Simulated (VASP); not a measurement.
# EuCuO2 (R-3m) in VASP: single point with LDA

Aim: the single point of EuCuO2 with LDA.

All numbers are computed with VASP 6.6.1; they aren't measurements. Logs are shortened: lines on timing, memory, paths and dates and some standing lists are left out, and cuts for length are marked.

## (1) The cell of the first run

The structure is trigonal, space group R-3m (No. 166). The conventional cell has a = 3.630 Å, b = 3.630 Å, c = 17.070 Å, α = 90.00°, β = 90.00°, γ = 120.00°. Eu (site symmetry -3m) has 6 O at 2.32 Å within 3.1 Å. Cu (site symmetry -3m) has 2 O at 1.84 Å within 2.4 Å. Within 2.4 Å of O (site symmetry 3m) lie 1 Cu at 1.84 Å and 3 Eu at 2.32 Å.

## (2) Single point, LDA, collinear spin, ferromagnetic start

Contents of INCAR:

```
PREC = Accurate ; ENCUT = 520
EDIFF = 1E-7 ; ISMEAR = -1
SIGMA = 0.03 ; LREAL = F
LASPH = T ; NELM = 150
ALGO = Normal ; ISIF = 2
LWAVE = F ; LCHARG = F
ISPIN = 2 ; MAGMOM = 7 0 0 0
LORBIT = 11 ; LMAXMIX = 6
GGA = CA ; NBANDS = 32
```

Contents of KPOINTS:

```
Automatic mesh
0
Gamma
  9 9 9
```

Contents of POSCAR:

```
EuCuO2
1.0
    1.8150000000      1.0478907386      5.6900000000
   -1.8150000000      1.0478907386      5.6900000000
    0.0000000000     -2.0957814772      5.6900000000
Eu Cu O
1 1 2
Direct
    0.5000000000      0.5000000000      0.5000000000
    0.0000000000      0.0000000000      0.0000000000
    0.1080000000      0.1080000000      0.1080000000
    0.8920000000      0.8920000000      0.8920000000
```

Potentials or basis: VASP PAW PBE potentials, release 64 (Eu, Cu, O).

Command:

```bash
cat potpaw_PBE.64/Eu/POTCAR potpaw_PBE.64/Cu/POTCAR potpaw_PBE.64/O/POTCAR > POTCAR
mpirun -np 1 vasp_std > vasp.out
```

OUTCAR:

```text
PREC = Accurate
   ENCUT = 520
   EDIFF = 1E-7
   ISMEAR = -1
   LREAL = F
   LASPH = T
   NELM = 150
   ISIF = 2
   ISPIN = 2
   LORBIT = 11
   GGA = CA

 ion  position               nearest neighbor table
   1  0.500  0.500  0.500-   3 2.32   3 2.32   4 2.32   4 2.32   3 2.32   4 2.32
   2  0.000  0.000  0.000-   3 1.84   4 1.84
   3  0.108  0.108  0.108-   2 1.84   1 2.32   1 2.32   1 2.32
   4  0.892  0.892  0.892-   2 1.84   1 2.32   1 2.32   1 2.32

  LATTYP: Found a trigonal (rhomboedric) cell.
 ALAT       =     6.0636952430
 COS(alpha) =     0.8208121648

  Lattice vectors:

 A1 = (   1.8150000000,   1.0478907386,   5.6900000000)
 A2 = (  -1.8150000000,   1.0478907386,   5.6900000000)
 A3 = (   0.0000000000,  -2.0957814772,   5.6900000000)

Analysis of symmetry for initial positions (statically):
=====================================================================
 Subroutine PRICEL returns:
 Original cell was already a primitive cell.

 Routine SETGRP: Setting up the symmetry group for a
 trigonal (rhombohedral) supercell.

 Subroutine GETGRP returns: Found 12 space group operations
 (whereof 12 operations were pure point group operations)
 out of a pool of 12 trial point group operations.

The static configuration has the point symmetry D_3d.

Analysis of symmetry for dynamics (positions and initial velocities):
=====================================================================
 Subroutine PRICEL returns:
 Original cell was already a primitive cell.

 Routine SETGRP: Setting up the symmetry group for a
 trigonal (rhombohedral) supercell.

 Subroutine GETGRP returns: Found 12 space group operations
 (whereof 12 operations were pure point group operations)
 out of a pool of 12 trial point group operations.

The dynamic configuration has the point symmetry D_3d.

Analysis of structural, dynamic, and magnetic symmetry:
=====================================================================
 Subroutine PRICEL returns:
 Original cell was already a primitive cell.

 Routine SETGRP: Setting up the symmetry group for a
 trigonal (rhombohedral) supercell.

 Subroutine GETGRP returns: Found 12 space group operations
 (whereof 12 operations were pure point group operations)
 out of a pool of 12 trial point group operations.

The overall configuration has the point symmetry D_3d.

 Subroutine INISYM returns: Found 12 space group operations
 (whereof 12 operations are pure point group operations),
 and found     1 'primitive' translations

----------------------------------------------------------------------------------------

                                     Primitive cell

  volume of cell :      64.9316

  direct lattice vectors                    reciprocal lattice vectors
     1.815000000  1.047890739  5.690000000     0.275482094  0.159049661  0.058582308
    -1.815000000  1.047890739  5.690000000    -0.275482094  0.159049661  0.058582308
     0.000000000 -2.095781477  5.690000000     0.000000000 -0.318099322  0.058582308

  length of vectors
     6.063695243  6.063695243  6.063695243     0.323448706  0.323448706  0.323448706

  position of ions in fractional coordinates (direct lattice)
     0.500000000  0.500000000  0.500000000
     0.000000000  0.000000000  0.000000000
     0.108000000  0.108000000  0.108000000
     0.892000000  0.892000000  0.892000000

  ion indices of the primitive-cell ions
   primitive index   ion index
                 1           1
                 2           2
                 3           3
                 4           4

----------------------------------------------------------------------------------------

 KPOINTS: Automatic mesh

Automatic generation of k-mesh.
 Grid dimensions read from file:
 generate k-points for:    9    9    9

 Generating k-lattice:

  Cartesian coordinates                     Fractional coordinates (reciprocal lattice)
     0.030609122  0.017672185  0.006509145     0.111111111  0.000000000 -0.000000000
    -0.030609122  0.017672185  0.006509145     0.000000000  0.111111111 -0.000000000
     0.000000000 -0.035344369  0.006509145    -0.000000000 -0.000000000  0.111111111

  Length of vectors
     0.035938745  0.035938745  0.035938745

  Shift w.r.t. Gamma in fractional coordinates (k-lattice)
     0.000000000  0.000000000  0.000000000

 Subroutine IBZKPT returns following result:
 ===========================================

 Found     85 irreducible k-points:

 Following reciprocal coordinates:
            Coordinates               Weight
  0.000000  0.000000  0.000000      1.000000
  0.111111 -0.000000 -0.000000      6.000000
  0.222222 -0.000000 -0.000000      6.000000
  0.333333 -0.000000  0.000000      6.000000
  0.444444 -0.000000 -0.000000      6.000000
  0.111111  0.111111 -0.000000      6.000000
[... 16 lines left out ...]
 -0.333333  0.333333  0.000000      6.000000
  0.444444  0.444444 -0.000000      6.000000
 [... further k-points ...]
   k-points           NKPTS =     85   k-points in BZ     NKDIM =     85   number of bands    NBANDS=     32
   number of dos      NEDOS =    301   number of ions     NIONS =      4
   total plane-waves  NPLWV = 110592
   dimension x,y,z NGX =    48 NGY =   48 NGZ =   48
   dimension x,y,z NGXF=    96 NGYF=   96 NGZF=   96
   ions per type =               1   1   2
   NGX,Y,Z   is equivalent  to a cutoff of  13.16, 13.16, 13.16 a.u.
   NGXF,Y,Z  is equivalent  to a cutoff of  26.32, 26.32, 26.32 a.u.
 SYSTEM =  unknown system
   PREC   = accura    normal or accurate (medium, high low for compatibility)
   ISTART =      0    job   : 0-new  1-cont  2-samecut
   ICHARG =      2    charge: 1-file 2-atom 10-const
   ISPIN  =      2    spin polarized calculation?
   LNONCOLLINEAR =      F non collinear calculations
   LSORBIT =      F    spin-orbit coupling
   LASPH  =      T    aspherical Exc in radial PAW
   ENCUT  =  520.0 eV  38.22 Ry    6.18 a.u.  11.27 11.27 11.27*2*pi/ulx,y,z
   NELM   =    150;   NELMIN=  2; NELMDL= -5     # of ELM steps
   EDIFF  = 0.1E-06   stopping-criterion for ELM
   LREAL  =      F    real-space projection
   EDIFFG = 0.1E-05   stopping-criterion for IOM
   NSW    =      0    number of steps for IOM
   IBRION =     -1    ionic relax: 0-MD 1-quasi-New 2-CG
   NFREE  =      0    steps in history (QN), initial steepest desc. (CG)
   ISIF   =      2    stress and relaxation
   ISYM   =      2    0-nonsym 1-usesym 2-fastsym
   POTIM  = 0.5000    time-step for ionic-motion
   TEBEG  =    0.0;   TEEND  =   0.0 temperature during run
   PSTRESS=    0.0 pullay stress
   NELECT =      40.0000    total number of electrons
   NUPDOWN=      -1.0000    fix difference up-down
   EMIN   =  10.00;   EMAX   =-10.00  energy-range for DOS
   EFERMI =   0.00;   METHOD = LEGACY
   ISMEAR =    -1;   SIGMA  =   0.03  broadening in eV -4-tet -1-fermi 0-gaus
   EFERMI_NEDOS =   21; number of points for ismear=-14 and -15
   IALGO  =     38    algorithm
   IMIX   =      4    mixing-type and parameters
     AMIX     =   0.40;   BMIX     =  1.00
     AMIX_MAG =   1.60;   BMIX_MAG =  1.00
  volume/ion in A,a.u.               =      16.23       109.55
  Fermi-wavevector in a.u.,A,eV,Ry     =   1.392973  2.632338 26.400398  1.940374
  Thomas-Fermi vector in A             =   2.516664
   LORBIT       =     11    0 simple, 1 ext, 2 COOP (PROOUT), +10 PAW based schemes
   GGA     = CA    functional components
   LHFCALC =     F    Hartree Fock is set to
   AEXX    =    0.0000 exact exchange contribution
   IVDW    =     0    specifies the selected vdW correction
   LEPSILON=     F    determine dielectric tensor
   LRPA    =     F    only Hartree local field effects (RPA)
 spin polarized calculation
  energy-cutoff  :      520.00
  volume of cell :       64.93
 maximum number of plane-waves:      1768
 NGX is ok and might be reduce to    48
   NGX = 23   NGY = 23   NGZ = 23

 number of electron      40.0000000 magnetization       5.9999665

 Free energy of the ion-electron system (eV)
  ---------------------------------------------------
  ext. energy  EPLUGINS =         0.00000000
  ---------------------------------------------------
  free energy    TOTEN  =       -35.81996635 eV

  energy without entropy =      -35.80109013  energy(sigma->0) =      -35.81052824

 E-fermi :   2.1100     XC(G=0): -10.5911

 val. band max:        2.1096384450   @ k =  -0.3333  -0.4444   0.2222
 cond. band min:       2.1102784787   @ k =   0.3333   0.3333   0.1111
 fundamental gap:      0.0006400337
 Fermi energy:         2.1099835676

 spin component 1

 k-point     1 :       0.0000    0.0000    0.0000
  band No.  band energies     occupation
      1     -38.2581      1.00000
      2     -17.8616      1.00000
      3     -16.7125      1.00000
      4     -16.7125      1.00000
      5     -15.6110      1.00000
      6     -13.8120      1.00000
[... 24 lines left out ...]
     31      11.5768      0.00000
     32      11.5768      0.00000

 k-point     2 :       0.1111   -0.0000   -0.0000
  band No.  band energies     occupation
      1     -38.2492      1.00000
      2     -17.7991      1.00000
      3     -17.1606      1.00000
      4     -16.7390      1.00000
      5     -15.1603      1.00000
      6     -13.9383      1.00000
[... 24 lines left out ...]
     31      11.5817      0.00000
     32      11.6580      0.00000
[... 733 lines left out ...]
     31      10.6562      0.00000
     32      11.4812      0.00000

 k-point    24 :       0.4444    0.4444   -0.0000
  band No.  band energies     occupation
      1     -38.1841      1.00000
      2     -18.6192      1.00000
      3     -17.0568      1.00000
      4     -16.9259      1.00000
      5     -15.3997      1.00000
      6     -13.3404      1.00000
[... 24 lines left out ...]
     31      10.9672      0.00000
     32      11.1414      0.00000

 [... further k-points ...]

 spin component 2

 k-point     1 :       0.0000    0.0000    0.0000
  band No.  band energies     occupation
      1     -35.7430      1.00000
      2     -16.8333      1.00000
      3     -15.6757      1.00000
      4     -14.8493      1.00000
      5     -14.8493      1.00000
      6     -13.0754      1.00000
[... 24 lines left out ...]
     31      12.2767      0.00000
     32      12.2767      0.00000

 k-point     2 :       0.1111   -0.0000   -0.0000
  band No.  band energies     occupation
      1     -35.7315      1.00000
      2     -16.7625      1.00000
      3     -16.1848      1.00000
      4     -14.8831      1.00000
      5     -14.3531      1.00000
      6     -13.2172      1.00000
[... 24 lines left out ...]
     31      12.2650      0.00000
     32      12.2974      0.00000
[... 733 lines left out ...]
     31      11.3957      0.00000
     32      12.2104      0.00000

 k-point    24 :       0.4444    0.4444   -0.0000
  band No.  band energies     occupation
      1     -35.6464      1.00000
      2     -17.6911      1.00000
      3     -15.7225      1.00000
      4     -15.1180      1.00000
      5     -15.0319      1.00000
      6     -12.5689      1.00000
[... 24 lines left out ...]
     31      11.1213      0.00000
     32      11.8649      0.00000

 [... further k-points ...]
[... 5 lines left out ...]
  --------------------------------------------------------------------------------------
  -------------------------------------------------------------------------------------
  Total       -0.8615694     -0.8615694     -4.7117372      0.0000000      0.0000000      0.0000000
  in kB      -21.2590905    -21.2590905   -116.2613851      0.0000000      0.0000000      0.0000000
  external PRESSURE =     -52.9265220 kB  Pullay stress =       0.0000000 kB

 VOLUME and BASIS-vectors are now :
 -----------------------------------------------------------------------------
  energy-cutoff  :      520.00
  volume of cell :       64.93
      direct lattice vectors                 reciprocal lattice vectors
     1.815000000  1.047890739  5.690000000     0.275482094  0.159049661  0.058582308
    -1.815000000  1.047890739  5.690000000    -0.275482094  0.159049661  0.058582308
     0.000000000 -2.095781477  5.690000000     0.000000000 -0.318099322  0.058582308

 POSITION                                       TOTAL-FORCE (eV/Angst)
 -----------------------------------------------------------------------------------
      0.00000      0.00000      8.53500         0.000000      0.000000      0.000000
      0.00000      0.00000      0.00000        -0.000000     -0.000000      0.000000
      0.00000      0.00000      1.84356         0.000000      0.000000     -1.187331
      0.00000      0.00000     15.22644         0.000000      0.000000      1.187331
 -----------------------------------------------------------------------------------
    total drift:                               -0.000000      0.000000     -0.000000

  FREE ENERGIE OF THE ION-ELECTRON SYSTEM (eV)
  ---------------------------------------------------
  free  energy   TOTEN  =       -35.8199663549 eV

  energy  without entropy=      -35.8010901303  energy(sigma->0) =      -35.81052824

 total charge

# of ion       s       p       d       f       tot
--------------------------------------------------
    1        2.039   5.729   0.534   6.314  14.616
    2        0.444   0.316   9.200   0.000   9.961
    3        1.548   3.432   0.000   0.000   4.980
    4        1.548   3.432   0.000   0.000   4.980
--------------------------------------------------
tot          5.580  12.910   9.734   6.314  34.537

 magnetization (x)

# of ion       s       p       d       f       tot
--------------------------------------------------
    1       -0.006  -0.083   0.056   6.113   6.079
    2        0.000   0.002  -0.088   0.000  -0.085
    3       -0.003  -0.086   0.000   0.000  -0.089
    4       -0.003  -0.086   0.000   0.000  -0.089
--------------------------------------------------
tot         -0.012  -0.252  -0.032   6.113   5.816
```

It took 48 min on 1 thread of Intel Xeon 8259CL, shared host; peak memory 0.52 GiB.

What came out:

- Free energy: -35.8200 eV
- Pressure: -5.3 GPa
- Largest force: 1.187 eV/Å
- Band gap on the k mesh: zero (filled and empty bands overlap)
- Net moment: 6.00 μB per cell
- Site moments: Eu +6.08; Cu -0.09; O -0.09 μB
- Valence electrons inside the program's atomic spheres: Eu 14.62; Cu 9.96; O 4.98

Forces in eV/Å, atoms in the order of the input:
```
Eu   0.000  0.000  0.000
Cu   0.000  0.000  0.000
O    0.000  0.000 -1.187
O    0.000  0.000  1.187
```

Stress tensor (GPa, compression positive):
```
 -2.13   0.00   0.00
  0.00  -2.13   0.00
  0.00   0.00 -11.63
```

Caveat: the stress differs along the axes, from -12 to -2 GPa; the PAW data sets were made with another functional, which shifts forces and pressure a little; spin-orbit coupling is left out, which moves the levels of the heavy elements; semilocal functionals describe open f shells poorly, which spoils levels, moments and volumes.
